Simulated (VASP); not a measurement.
# HfRu (Pm-3m) in VASP: further runs

The runs below take HfRu through single point, relaxation of cell and atoms, with PBEsol.

Program: VASP 6.6.1. These are calculated values, not measurements. Logs are shortened: lines on timing, memory, paths and dates and some standing lists are left out, and cuts for length are marked.

## (1) The cell of the first run

The structure is cubic, space group Pm-3m (No. 221). Conventional cell: a = 3.211 Å, b = 3.211 Å, c = 3.211 Å, α = 90.00°, β = 90.00°, γ = 90.00°. Hf (site symmetry m-3m) has 8 Ru at 2.78 Å and 6 Hf at 3.21 Å within 3.7 Å. Ru (site symmetry m-3m) has 8 Hf at 2.78 Å and 6 Ru at 3.21 Å within 3.7 Å.

## (2) Single point, PBEsol

INCAR

```
SYSTEM = HfRu
  ALGO = Normal
  EDIFF = 1E-6
  ENCUT = 520
  GGA = PS
  ISIF = 2
  ISMEAR = -1
  LASPH = .TRUE.
  LCHARG = .FALSE.
  LREAL = .FALSE.
  LWAVE = .FALSE.
  NBANDS = 19
  NELM = 100
  PREC = Accurate
  SIGMA = 0.05
```

KPOINTS

```
k-points
0
G
  7 7 7
  0 0 0
```

POSCAR

```
HfRu
1.0
    3.2105719082      0.0000000000      0.0000000000
    0.0000000000      3.2105719082      0.0000000000
    0.0000000000      0.0000000000      3.2105719082
Hf Ru
1 1
Direct
    0.0000000000      0.0000000000      0.0000000000
    0.5000000000      0.5000000000      0.5000000000
```

Potentials or basis: VASP PAW PBE potentials, release 64 (Hf_pv, Ru_pv).

On the command line:

```console
> cat potpaw_PBE.64/Hf_pv/POTCAR potpaw_PBE.64/Ru_pv/POTCAR > POTCAR
> mpirun -np 1 vasp_std > vasp.out
```

OUTCAR:

```text
SYSTEM = HfRu
   EDIFF = 1E-6
   ENCUT = 520
   GGA = PS
   ISIF = 2
   ISMEAR = -1
   LASPH = .TRUE.
   LREAL = .FALSE.
   NELM = 100
   PREC = Accurate

 ion  position               nearest neighbor table
   1  0.000  0.000  0.000-   2 2.78   2 2.78   2 2.78   2 2.78   2 2.78   2 2.78   2 2.78   2 2.78

   2  0.500  0.500  0.500-   1 2.78   1 2.78   1 2.78   1 2.78   1 2.78   1 2.78   1 2.78   1 2.78

  LATTYP: Found a simple cubic cell.
 ALAT       =     3.2105719082

  Lattice vectors:

 A1 = (   3.2105719082,   0.0000000000,   0.0000000000)
 A2 = (   0.0000000000,   3.2105719082,   0.0000000000)
 A3 = (   0.0000000000,   0.0000000000,   3.2105719082)

Analysis of symmetry for initial positions (statically):
=====================================================================
 Subroutine PRICEL returns:
 Original cell was already a primitive cell.

 Routine SETGRP: Setting up the symmetry group for a
 simple cubic supercell.

 Subroutine GETGRP returns: Found 48 space group operations
 (whereof 48 operations were pure point group operations)
 out of a pool of 48 trial point group operations.

The static configuration has the point symmetry O_h .

Analysis of symmetry for dynamics (positions and initial velocities):
=====================================================================
 Subroutine PRICEL returns:
 Original cell was already a primitive cell.

 Routine SETGRP: Setting up the symmetry group for a
 simple cubic supercell.

 Subroutine GETGRP returns: Found 48 space group operations
 (whereof 48 operations were pure point group operations)
 out of a pool of 48 trial point group operations.

The dynamic configuration has the point symmetry O_h .

 Subroutine INISYM returns: Found 48 space group operations
 (whereof 48 operations are pure point group operations),
 and found     1 'primitive' translations

----------------------------------------------------------------------------------------

                                     Primitive cell

  volume of cell :      33.0938

  direct lattice vectors                    reciprocal lattice vectors
     3.210571908  0.000000000  0.000000000     0.311470987  0.000000000  0.000000000
     0.000000000  3.210571908  0.000000000     0.000000000  0.311470987  0.000000000
     0.000000000  0.000000000  3.210571908     0.000000000  0.000000000  0.311470987

  length of vectors
     3.210571908  3.210571908  3.210571908     0.311470987  0.311470987  0.311470987

  position of ions in fractional coordinates (direct lattice)
     0.000000000  0.000000000  0.000000000
     0.500000000  0.500000000  0.500000000

  ion indices of the primitive-cell ions
   primitive index   ion index
                 1           1
                 2           2

----------------------------------------------------------------------------------------

 KPOINTS: k-points

Automatic generation of k-mesh.
 Grid dimensions read from file:
 generate k-points for:    7    7    7

 Generating k-lattice:

  Cartesian coordinates                     Fractional coordinates (reciprocal lattice)
     0.044495855  0.000000000  0.000000000     0.142857143  0.000000000  0.000000000
     0.000000000  0.044495855  0.000000000     0.000000000  0.142857143  0.000000000
     0.000000000  0.000000000  0.044495855     0.000000000  0.000000000  0.142857143

  Length of vectors
     0.044495855  0.044495855  0.044495855

  Shift w.r.t. Gamma in fractional coordinates (k-lattice)
     0.000000000  0.000000000  0.000000000

 Subroutine IBZKPT returns following result:
 ===========================================

 Found     20 irreducible k-points:

 Following reciprocal coordinates:
            Coordinates               Weight
  0.000000  0.000000  0.000000      1.000000
  0.142857  0.000000  0.000000      6.000000
  0.285714  0.000000  0.000000      6.000000
  0.428571  0.000000  0.000000      6.000000
  0.142857  0.142857  0.000000     12.000000
  0.285714  0.142857  0.000000     24.000000
[... 12 lines left out ...]
  0.428571  0.428571  0.285714     24.000000
  0.428571  0.428571  0.428571      8.000000
   k-points           NKPTS =     20   k-points in BZ     NKDIM =     20   number of bands    NBANDS=     19
   number of dos      NEDOS =    301   number of ions     NIONS =      2
   total plane-waves  NPLWV =  13824
   dimension x,y,z NGX =    24 NGY =   24 NGZ =   24
   dimension x,y,z NGXF=    48 NGYF=   48 NGZF=   48
   ions per type =               1   1
   NGX,Y,Z   is equivalent  to a cutoff of  12.43, 12.43, 12.43 a.u.
   NGXF,Y,Z  is equivalent  to a cutoff of  24.85, 24.85, 24.85 a.u.
 SYSTEM =  HfRu
   PREC   = accura    normal or accurate (medium, high low for compatibility)
   ISTART =      0    job   : 0-new  1-cont  2-samecut
   ICHARG =      2    charge: 1-file 2-atom 10-const
   ISPIN  =      1    spin polarized calculation?
   LNONCOLLINEAR =      F non collinear calculations
   LSORBIT =      F    spin-orbit coupling
   LASPH  =      T    aspherical Exc in radial PAW
   ENCUT  =  520.0 eV  38.22 Ry    6.18 a.u.   5.97  5.97  5.97*2*pi/ulx,y,z
   NELM   =    100;   NELMIN=  2; NELMDL= -5     # of ELM steps
   EDIFF  = 0.1E-05   stopping-criterion for ELM
   LREAL  =      F    real-space projection
   EDIFFG = 0.1E-04   stopping-criterion for IOM
   NSW    =      0    number of steps for IOM
   IBRION =     -1    ionic relax: 0-MD 1-quasi-New 2-CG
   NFREE  =      0    steps in history (QN), initial steepest desc. (CG)
   ISIF   =      2    stress and relaxation
   ISYM   =      2    0-nonsym 1-usesym 2-fastsym
   POTIM  = 0.5000    time-step for ionic-motion
   TEBEG  =    0.0;   TEEND  =   0.0 temperature during run
   PSTRESS=    0.0 pullay stress
   NELECT =      24.0000    total number of electrons
   NUPDOWN=      -1.0000    fix difference up-down
   EMIN   =  10.00;   EMAX   =-10.00  energy-range for DOS
   EFERMI =   0.00;   METHOD = LEGACY
   ISMEAR =    -1;   SIGMA  =   0.05  broadening in eV -4-tet -1-fermi 0-gaus
   EFERMI_NEDOS =   21; number of points for ismear=-14 and -15
   IALGO  =     38    algorithm
   IMIX   =      4    mixing-type and parameters
     AMIX     =   0.40;   BMIX     =  1.00
     AMIX_MAG =   1.60;   BMIX_MAG =  1.00
  volume/ion in A,a.u.               =      16.55       111.66
  Fermi-wavevector in a.u.,A,eV,Ry     =   1.470831  2.779468 29.434089  2.163345
  Thomas-Fermi vector in A             =   2.586040
   LORBIT       =      0    0 simple, 1 ext, 2 COOP (PROOUT), +10 PAW based schemes
   GGA     = PS    functional components
   LHFCALC =     F    Hartree Fock is set to
   AEXX    =    0.0000 exact exchange contribution
   IVDW    =     0    specifies the selected vdW correction
   LEPSILON=     F    determine dielectric tensor
   LRPA    =     F    only Hartree local field effects (RPA)
 non-spin polarized calculation
  energy-cutoff  :      520.00
  volume of cell :       33.09
 maximum number of plane-waves:       911
 NGX is ok and might be reduce to    24
   NGX = 11   NGY = 11   NGZ = 11

 number of electron      24.0000005 magnetization

 Free energy of the ion-electron system (eV)
  ---------------------------------------------------
  ext. energy  EPLUGINS =         0.00000000
  ---------------------------------------------------
  free energy    TOTEN  =       -22.26176382 eV

  energy without entropy =      -22.25696069  energy(sigma->0) =      -22.25936226

 E-fermi :   8.6686     XC(G=0): -12.9660

 val. band max:        8.3351432719   @ k =   0.4286   0.4286   0.1429
 cond. band min:       8.7348300315   @ k =   0.4286   0.4286   0.0000
 fundamental gap:      0.3996867596
 Fermi energy:         8.6685645501

 k-point     1 :       0.0000    0.0000    0.0000
  band No.  band energies     occupation
      1     -33.9266      2.00000
      2     -33.9266      2.00000
      3     -33.9266      2.00000
      4     -21.7504      2.00000
      5     -21.7504      2.00000
      6     -21.7504      2.00000
[... 11 lines left out ...]
     18      17.2236      0.00000
     19      17.2236      0.00000

 k-point     2 :       0.1429    0.0000    0.0000
  band No.  band energies     occupation
      1     -33.9431      2.00000
      2     -33.9241      2.00000
      3     -33.9241      2.00000
      4     -21.8346      2.00000
      5     -21.7487      2.00000
      6     -21.7487      2.00000
[... 11 lines left out ...]
     18      16.0447      0.00000
     19      19.1279      0.00000

 k-point     3 :       0.2857    0.0000    0.0000
  band No.  band energies     occupation
      1     -33.9800      2.00000
      2     -33.9184      2.00000
      3     -33.9184      2.00000
      4     -22.0191      2.00000
      5     -21.7448      2.00000
      6     -21.7448      2.00000
[... 11 lines left out ...]
     18      14.5819      0.00000
     19      19.5965      0.00000

 k-point     4 :       0.4286    0.0000    0.0000
  band No.  band energies     occupation
      1     -34.0093      2.00000
      2     -33.9139      2.00000
      3     -33.9139      2.00000
      4     -22.1628      2.00000
      5     -21.7418      2.00000
      6     -21.7418      2.00000
[... 11 lines left out ...]
     18      14.7800      0.00000
     19      19.5961      0.00000

 k-point     5 :       0.1429    0.1429    0.0000
  band No.  band energies     occupation
      1     -33.9440      2.00000
      2     -33.9385      2.00000
      3     -33.9217      2.00000
      4     -21.8431      2.00000
      5     -21.8160      2.00000
      6     -21.7458      2.00000
[... 11 lines left out ...]
     18      16.9957      0.00000
     19      18.4409      0.00000
[... 246 lines left out ...]
      2     -33.9724      2.00000
      3     -33.9724      2.00000
      4     -21.9617      2.00000
      5     -21.9592      2.00000
      6     -21.9592      2.00000
[... 11 lines left out ...]
     18      18.7130      0.00000
     19      19.6029      0.00000

 k-point    18 :       0.4286    0.2857    0.2857
  band No.  band energies     occupation
      1     -34.0058      2.00000
      2     -33.9713      2.00000
      3     -33.9664      2.00000
      4     -22.0853      2.00000
      5     -21.9596      2.00000
      6     -21.9393      2.00000
[... 11 lines left out ...]
     18      17.4649      0.00000
     19      19.1506      0.00000

 k-point    19 :       0.4286    0.4286    0.2857
  band No.  band energies     occupation
      1     -34.0024      2.00000
      2     -34.0023      2.00000
      3     -33.9635      2.00000
      4     -22.0749      2.00000
      5     -22.0743      2.00000
      6     -21.9448      2.00000
[... 11 lines left out ...]
     18      17.7301      0.00000
     19      18.1188      0.00000

 k-point    20 :       0.4286    0.4286    0.4286
  band No.  band energies     occupation
      1     -33.9969      2.00000
      2     -33.9955      2.00000
      3     -33.9955      2.00000
      4     -22.0773      2.00000
      5     -22.0773      2.00000
      6     -22.0714      2.00000
[... 11 lines left out ...]
     18      16.9118      0.00000
     19      19.2034      0.00000

------------------------ aborting loop because EDIFF is reached ----------------------------------------

  FORCE on cell =-STRESS in cart. coord.  units (eV):
  Direction    XX          YY          ZZ          XY          YZ          ZX
  --------------------------------------------------------------------------------------
  -------------------------------------------------------------------------------------
  Total       -0.2249152     -0.2249152     -0.2249152      0.0000000      0.0000000     -0.0000000
  in kB      -10.8888520    -10.8888520    -10.8888520      0.0000000      0.0000000     -0.0000000
  external PRESSURE =     -10.8888520 kB  Pullay stress =       0.0000000 kB

 VOLUME and BASIS-vectors are now :
 -----------------------------------------------------------------------------
  energy-cutoff  :      520.00
  volume of cell :       33.09
      direct lattice vectors                 reciprocal lattice vectors
     3.210571908  0.000000000  0.000000000     0.311470987  0.000000000  0.000000000
     0.000000000  3.210571908  0.000000000     0.000000000  0.311470987  0.000000000
     0.000000000  0.000000000  3.210571908     0.000000000  0.000000000  0.311470987

 POSITION                                       TOTAL-FORCE (eV/Angst)
 -----------------------------------------------------------------------------------
      0.00000      0.00000      0.00000         0.000000      0.000000      0.000000
      1.60529      1.60529      1.60529         0.000000      0.000000      0.000000
 -----------------------------------------------------------------------------------
    total drift:                                0.000000      0.000000     -0.000000

  FREE ENERGIE OF THE ION-ELECTRON SYSTEM (eV)
  ---------------------------------------------------
  free  energy   TOTEN  =       -22.2617638159 eV

  energy  without entropy=      -22.2569606943  energy(sigma->0) =      -22.25936226
```

It took 7.4 s on 1 thread of Intel Xeon Platinum 8124M at 3.00GHz (Skylake/Cascade Lake), shared host; peak memory 0.14 GiB.

What came out:

```yaml
Free_energy: -22.2618 eV
Pressure: -1.1 GPa
Band_gap_on_the_k_mesh: zero (band 12 reaches 8.73 eV, above the bottom of band 13 at 7.87 eV)
```

Caveat: the PAW data sets were made with another functional, which shifts forces and pressure a little; spin-orbit coupling is left out, which moves the levels of the heavy elements.

## (3) Relaxation of cell and atoms, PBEsol

This run uses another cell than the first one, of 16.90 Å³/atom, 1.021 times its volume.

INCAR

```
SYSTEM = HfRu
ALGO = Normal
EDIFF = 1E-6
EDIFFG = -0.01
ENCUT = 600
GGA = PS
IBRION = 2
ISIF = 3
ISMEAR = -1
LASPH = .TRUE.
LCHARG = .FALSE.
LREAL = .FALSE.
LWAVE = .FALSE.
NELM = 60
NSW = 80
PREC = Accurate
SIGMA = 0.05
```

KPOINTS is that of step 2.

POSCAR

```
HfRu
1.0
    3.2330000000      0.0000000000      0.0000000000
    0.0000000000      3.2330000000      0.0000000000
    0.0000000000      0.0000000000      3.2330000000
Hf Ru
1 1
Direct
    0.0000000000      0.0000000000      0.0000000000
    0.5000000000      0.5000000000      0.5000000000
```

Potentials or basis: VASP PAW PBE potentials, release 64 (Hf_pv, Ru_pv).

On the command line:

```console
> cat potpaw_PBE.64/Hf_pv/POTCAR potpaw_PBE.64/Ru_pv/POTCAR > POTCAR
> mpirun -np 1 vasp_std > vasp.out
```

It took 32 s on 1 thread of Intel Xeon Platinum 8124M at 3.00GHz (Skylake/Cascade Lake), shared host; peak memory 0.17 GiB.

The run converged. Its results:

```
Free energy                            : -22.2634 eV
Relaxed volume                         : 16.46 Å³/atom
Relaxed cell                           : a = 3.205 Å, b = 3.205 Å, c = 3.205 Å, α = 90.00°, β = 90.00°, γ = 90.00°
Space group after relaxing (to 0.05 Å) : Pm-3m (No. 221)
Energy gained by relaxing              : 7.3 meV/atom
Ionic steps                            : 4
Pressure after relaxing                : 0.0 GPa
Band gap on the k mesh                 : zero (band 12 reaches 8.80 eV, above the bottom of band 13 at 7.92 eV)
```

Step by step:
```csv
step,energy change (eV),largest force (eV/Å),pressure (GPa),volume (Å³)
1,0.0000,0.0000,-5.26,33.79
2,0.0564,0.0000,13.48,31.15
3,-0.0146,0.0000,-0.11,32.94
4,-0.0146,0.0000,0.00,32.92
```

Final structure:
```
Hf Ru
1.0
     3.20508    0.00000    0.00000
     0.00000    3.20508    0.00000
     0.00000    0.00000    3.20508
Hf Ru
1 1
Cartesian
  0.0000 0.0000 0.0000
  1.6025 1.6025 1.6025
```

Levels at points of the mesh, in eV from the Fermi level:
| k point | band 10 | band 11 | band 12 | band 13 | band 14 | band 15 |
| --- | --- | --- | --- | --- | --- | --- |
| (0.00, 0.00, 0.00) | -1.69 | -1.69 | -1.69 | 2.11 | 2.11 | 5.81 |

Caveat: the PAW data sets were made with another functional, which shifts forces and pressure a little; spin-orbit coupling is left out, which moves the levels of the heavy elements.
